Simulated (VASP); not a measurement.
# BaFeO3 (Pm-3m) in VASP: single point with PBEsol

Aim: the single point of BaFeO3 with PBEsol.

Program: VASP 6.6.1. These are calculated values, not measurements. Logs are shortened: lines on timing, memory, paths and dates and some standing lists are left out, and cuts for length are marked.

## (1) The cell of the first run

The structure is cubic, space group Pm-3m (No. 221). The conventional cell has a = 4.010 Å, b = 4.010 Å, c = 4.010 Å, α = 90.00°, β = 90.00°, γ = 90.00°. Within 3.7 Å of Ba (site symmetry m-3m) lie 12 O at 2.84 Å and 8 Fe at 3.47 Å. Fe (site symmetry m-3m) has 6 O at 2.01 Å within 2.7 Å. O (site symmetry 4/mmm) has 2 Fe at 2.01 Å within 2.7 Å.

## (2) Single point, PBEsol, collinear spin, ferromagnetic start (12.90 Å³/atom)

INCAR

```
  ALGO = Normal
  EDIFF = 1E-6
  ENCUT = 700
  GGA = PS
  GGA_COMPAT = False
  ISIF = 2
  ISMEAR = 0
  ISPIN = 2
  LASPH = True
  LCHARG = False
  LMAXMIX = 4
  LORBIT = 11
  LREAL = False
  LWAVE = False
  MAGMOM = 0 2.92 0.18 0.18 0.18
  NBANDS = 34
  NELM = 200
  PREC = Accurate
  SIGMA = 0.1
```

KPOINTS

```
k-points
0
Gamma
  10 10 10
```

POSCAR

```
BaFeO3
1.0
    4.0100555184      0.0000000000      0.0000000000
    0.0000000000      4.0100555184      0.0000000000
    0.0000000000      0.0000000000      4.0100555184
Ba Fe O
1 1 3
Direct
    0.0000000000      0.0000000000      0.0000000000
    0.5000000000      0.5000000000      0.5000000000
    0.5000000000      0.5000000000      0.0000000000
    0.0000000000      0.5000000000      0.5000000000
    0.5000000000      0.0000000000      0.5000000000
```

Potentials or basis: VASP PAW PBE potentials, release 64 (Ba_sv, Fe_sv, O).

Command:

```bash
$ cat potpaw_PBE.64/Ba_sv/POTCAR potpaw_PBE.64/Fe_sv/POTCAR potpaw_PBE.64/O/POTCAR > POTCAR
$ mpirun -np 1 vasp_std > vasp.out
```

OUTCAR:

```text
EDIFF = 1E-6
   ENCUT = 700
   GGA = PS
   ISIF = 2
   ISMEAR = 0
   ISPIN = 2
   LASPH = True
   LORBIT = 11
   LREAL = False
   NELM = 200
   PREC = Accurate

 ion  position               nearest neighbor table
   1  0.000  0.000  0.000-   3 2.84   4 2.84   5 2.84   4 2.84   5 2.84   3 2.84   4 2.84   4 2.84
                             3 2.84   5 2.84   5 2.84   3 2.84   2 3.47   2 3.47   2 3.47   2 3.47
   2  0.500  0.500  0.500-   3 2.01   4 2.01   5 2.01   3 2.01   5 2.01   4 2.01   1 3.47   1 3.47
                             1 3.47   1 3.47   1 3.47   1 3.47   1 3.47   1 3.47
   3  0.500  0.500  0.000-   2 2.01   2 2.01   1 2.84   1 2.84   1 2.84   1 2.84
   4  0.000  0.500  0.500-   2 2.01   2 2.01   1 2.84   1 2.84   1 2.84   1 2.84
   5  0.500  0.000  0.500-   2 2.01   2 2.01   1 2.84   1 2.84   1 2.84   1 2.84

  LATTYP: Found a simple cubic cell.
 ALAT       =     4.0100555184

  Lattice vectors:

 A1 = (   4.0100555184,   0.0000000000,   0.0000000000)
 A2 = (   0.0000000000,   4.0100555184,   0.0000000000)
 A3 = (   0.0000000000,   0.0000000000,   4.0100555184)

Analysis of symmetry for initial positions (statically):
=====================================================================
 Subroutine PRICEL returns:
 Original cell was already a primitive cell.

 Routine SETGRP: Setting up the symmetry group for a
 simple cubic supercell.

 Subroutine GETGRP returns: Found 48 space group operations
 (whereof 48 operations were pure point group operations)
 out of a pool of 48 trial point group operations.

The static configuration has the point symmetry O_h .

Analysis of symmetry for dynamics (positions and initial velocities):
=====================================================================
 Subroutine PRICEL returns:
 Original cell was already a primitive cell.

 Routine SETGRP: Setting up the symmetry group for a
 simple cubic supercell.

 Subroutine GETGRP returns: Found 48 space group operations
 (whereof 48 operations were pure point group operations)
 out of a pool of 48 trial point group operations.

The dynamic configuration has the point symmetry O_h .

Analysis of structural, dynamic, and magnetic symmetry:
=====================================================================
 Subroutine PRICEL returns:
 Original cell was already a primitive cell.

 Routine SETGRP: Setting up the symmetry group for a
 simple cubic supercell.

 Subroutine GETGRP returns: Found 48 space group operations
 (whereof 48 operations were pure point group operations)
 out of a pool of 48 trial point group operations.

The overall configuration has the point symmetry O_h .

 Subroutine INISYM returns: Found 48 space group operations
 (whereof 48 operations are pure point group operations),
 and found     1 'primitive' translations

----------------------------------------------------------------------------------------

                                     Primitive cell

  volume of cell :      64.4839

  direct lattice vectors                    reciprocal lattice vectors
     4.010055518  0.000000000  0.000000000     0.249373106  0.000000000  0.000000000
     0.000000000  4.010055518  0.000000000     0.000000000  0.249373106  0.000000000
     0.000000000  0.000000000  4.010055518     0.000000000  0.000000000  0.249373106

  length of vectors
     4.010055518  4.010055518  4.010055518     0.249373106  0.249373106  0.249373106

  position of ions in fractional coordinates (direct lattice)
     0.000000000  0.000000000  0.000000000
     0.500000000  0.500000000  0.500000000
     0.500000000  0.500000000  0.000000000
     0.000000000  0.500000000  0.500000000
     0.500000000  0.000000000  0.500000000

  ion indices of the primitive-cell ions
   primitive index   ion index
                 1           1
                 2           2
                 3           3
                 4           4
                 5           5

----------------------------------------------------------------------------------------

 KPOINTS: k-points

Automatic generation of k-mesh.
[... 25 lines left out ...]
  0.200000  0.000000  0.000000      6.000000
  0.300000  0.000000  0.000000      6.000000
  0.400000  0.000000  0.000000      6.000000
  0.500000  0.000000  0.000000      3.000000
[... 16 lines left out ...]
  0.200000  0.100000  0.100000     24.000000
  0.300000  0.100000  0.100000     24.000000
 [... further k-points ...]
   k-points           NKPTS =     56   k-points in BZ     NKDIM =     56   number of bands    NBANDS=     34
   number of dos      NEDOS =    301   number of ions     NIONS =      5
   total plane-waves  NPLWV =  46656
   dimension x,y,z NGX =    36 NGY =   36 NGZ =   36
   dimension x,y,z NGXF=    72 NGYF=   72 NGZF=   72
   ions per type =               1   1   3
   NGX,Y,Z   is equivalent  to a cutoff of  14.92, 14.92, 14.92 a.u.
   NGXF,Y,Z  is equivalent  to a cutoff of  29.85, 29.85, 29.85 a.u.
 SYSTEM =  unknown system
   PREC   = accura    normal or accurate (medium, high low for compatibility)
   ISTART =      0    job   : 0-new  1-cont  2-samecut
   ICHARG =      2    charge: 1-file 2-atom 10-const
   ISPIN  =      2    spin polarized calculation?
   LNONCOLLINEAR =      F non collinear calculations
   LSORBIT =      F    spin-orbit coupling
   LASPH  =      T    aspherical Exc in radial PAW
   ENCUT  =  700.0 eV  51.45 Ry    7.17 a.u.   8.65  8.65  8.65*2*pi/ulx,y,z
   NELM   =    200;   NELMIN=  2; NELMDL= -5     # of ELM steps
   EDIFF  = 0.1E-05   stopping-criterion for ELM
   LREAL  =      F    real-space projection
   EDIFFG = 0.1E-04   stopping-criterion for IOM
   NSW    =      0    number of steps for IOM
   IBRION =     -1    ionic relax: 0-MD 1-quasi-New 2-CG
   NFREE  =      0    steps in history (QN), initial steepest desc. (CG)
   ISIF   =      2    stress and relaxation
   ISYM   =      2    0-nonsym 1-usesym 2-fastsym
   POTIM  = 0.5000    time-step for ionic-motion
   TEBEG  =    0.0;   TEEND  =   0.0 temperature during run
   PSTRESS=    0.0 pullay stress
   NELECT =      44.0000    total number of electrons
   NUPDOWN=      -1.0000    fix difference up-down
   EMIN   =  10.00;   EMAX   =-10.00  energy-range for DOS
   EFERMI =   0.00;   METHOD = LEGACY
   ISMEAR =     0;   SIGMA  =   0.10  broadening in eV -4-tet -1-fermi 0-gaus
   EFERMI_NEDOS =   21; number of points for ismear=-14 and -15
   IALGO  =     38    algorithm
   IMIX   =      4    mixing-type and parameters
     AMIX     =   0.40;   BMIX     =  1.00
     AMIX_MAG =   1.60;   BMIX_MAG =  1.00
  volume/ion in A,a.u.               =      12.90        87.03
  Fermi-wavevector in a.u.,A,eV,Ry     =   1.441259  2.723584 28.262392  2.077227
  Thomas-Fermi vector in A             =   2.559911
   LORBIT       =     11    0 simple, 1 ext, 2 COOP (PROOUT), +10 PAW based schemes
   GGA     = PS    functional components
   LHFCALC =     F    Hartree Fock is set to
   AEXX    =    0.0000 exact exchange contribution
   IVDW    =     0    specifies the selected vdW correction
   LEPSILON=     F    determine dielectric tensor
   LRPA    =     F    only Hartree local field effects (RPA)
 spin polarized calculation
 Gauss-broadening in eV      SIGMA  =   0.10
  energy-cutoff  :      700.00
  volume of cell :       64.48
 maximum number of plane-waves:      2800
 NGX is ok and might be reduce to    36
   NGX = 17   NGY = 17   NGZ = 17

 number of electron      44.0000018 magnetization       3.6527758

 Free energy of the ion-electron system (eV)
  ---------------------------------------------------
  ext. energy  EPLUGINS =         0.00000000
  ---------------------------------------------------
  free energy    TOTEN  =       -36.55283421 eV

  energy without entropy =      -36.54529229  energy(sigma->0) =      -36.54906325

 E-fermi :   3.8916     XC(G=0): -11.4871

 val. band max:        3.8862831662   @ k =   0.3000   0.2000   0.2000
 cond. band min:       3.9139159327   @ k =   0.1000   0.1000   0.0000
 fundamental gap:      0.0276327665
 Fermi energy:         3.8915813295

 spin component 1

 k-point     1 :       0.0000    0.0000    0.0000
  band No.  band energies     occupation
      1     -85.9324      1.00000
      2     -52.0288      1.00000
      3     -52.0288      1.00000
      4     -52.0288      1.00000
      5     -21.1828      1.00000
      6     -13.8256      1.00000
[... 877 lines left out ...]
     33      18.2994      0.00000
     34      18.6852      0.00000

 [... further k-points ...]

 spin component 2

 k-point     1 :       0.0000    0.0000    0.0000
  band No.  band energies     occupation
      1     -82.3686      1.00000
      2     -48.5546      1.00000
      3     -48.5546      1.00000
      4     -48.5546      1.00000
      5     -21.1653      1.00000
      6     -13.5455      1.00000
[... 877 lines left out ...]
     33      18.6778      0.00000
     34      19.1073      0.00000

 [... further k-points ...]

------------------------ aborting loop because EDIFF is reached ----------------------------------------

  FORCE on cell =-STRESS in cart. coord.  units (eV):
  Direction    XX          YY          ZZ          XY          YZ          ZX
  --------------------------------------------------------------------------------------
  -------------------------------------------------------------------------------------
  Total       -4.4642989     -4.4642989     -4.4642989      0.0000000     -0.0000000      0.0000000
  in kB     -110.9207236   -110.9207236   -110.9207236      0.0000000     -0.0000000      0.0000000
  external PRESSURE =    -110.9207236 kB  Pullay stress =       0.0000000 kB

 VOLUME and BASIS-vectors are now :
 -----------------------------------------------------------------------------
  energy-cutoff  :      700.00
  volume of cell :       64.48
      direct lattice vectors                 reciprocal lattice vectors
     4.010055518  0.000000000  0.000000000     0.249373106  0.000000000  0.000000000
     0.000000000  4.010055518  0.000000000     0.000000000  0.249373106  0.000000000
     0.000000000  0.000000000  4.010055518     0.000000000  0.000000000  0.249373106

 POSITION                                       TOTAL-FORCE (eV/Angst)
 -----------------------------------------------------------------------------------
      0.00000      0.00000      0.00000         0.000000      0.000000      0.000000
      2.00503      2.00503      2.00503         0.000000      0.000000      0.000000
      2.00503      2.00503      0.00000         0.000000      0.000000      0.000000
      0.00000      2.00503      2.00503         0.000000      0.000000      0.000000
      2.00503      0.00000      2.00503         0.000000      0.000000      0.000000
 -----------------------------------------------------------------------------------
    total drift:                                0.000000      0.000000      0.000000

  FREE ENERGIE OF THE ION-ELECTRON SYSTEM (eV)
  ---------------------------------------------------
  free  energy   TOTEN  =       -36.5528342082 eV

  energy  without entropy=      -36.5452922901  energy(sigma->0) =      -36.54906325

 total charge

# of ion       s       p       d       tot
------------------------------------------
    1        2.001   5.628   0.316   7.945
    2        2.137   6.034   5.272  13.444
    3        1.558   3.361   0.000   4.919
    4        1.558   3.361   0.000   4.919
    5        1.558   3.361   0.000   4.919
--------------------------------------------------
tot          8.813  21.746   5.588  36.147

 magnetization (x)

# of ion       s       p       d       tot
------------------------------------------
    1        0.001   0.009   0.006   0.017
    2        0.013   0.009   2.912   2.934
    3        0.010   0.141   0.000   0.151
    4        0.010   0.141   0.000   0.151
    5        0.010   0.141   0.000   0.151
--------------------------------------------------
tot          0.044   0.443   2.918   3.405
```

Wall time 5.5 min (1 thread of Intel Xeon Platinum 8259CL at 2.50GHz (Skylake/Cascade Lake), shared host); peak memory 0.45 GiB.

What came out:

```yaml
Free_energy: -36.5528 eV
Pressure: -11.1 GPa
Net_moment: 3.65 μB per cell
Site_moments: Ba +0.02; Fe +2.93; O +0.15 μB
Valence_electrons_inside_the_program's_atomic_spheres: Ba 7.95; Fe 13.44; O 4.92
```

Caveat: the cell stands under tension; the PAW data sets were made with another functional, which shifts forces and pressure a little; spin-orbit coupling is left out, which moves the levels of the heavy elements; a cell with one magnetic atom can't hold antiferromagnetic order, which such compounds often take; semilocal functionals often make such compounds metallic where correlation or magnetic order opens a gap, which also shifts bond lengths. With open d or f shells a metallic result of PBEsol can be an artefact of self-interaction; +U or a hybrid may open a gap.
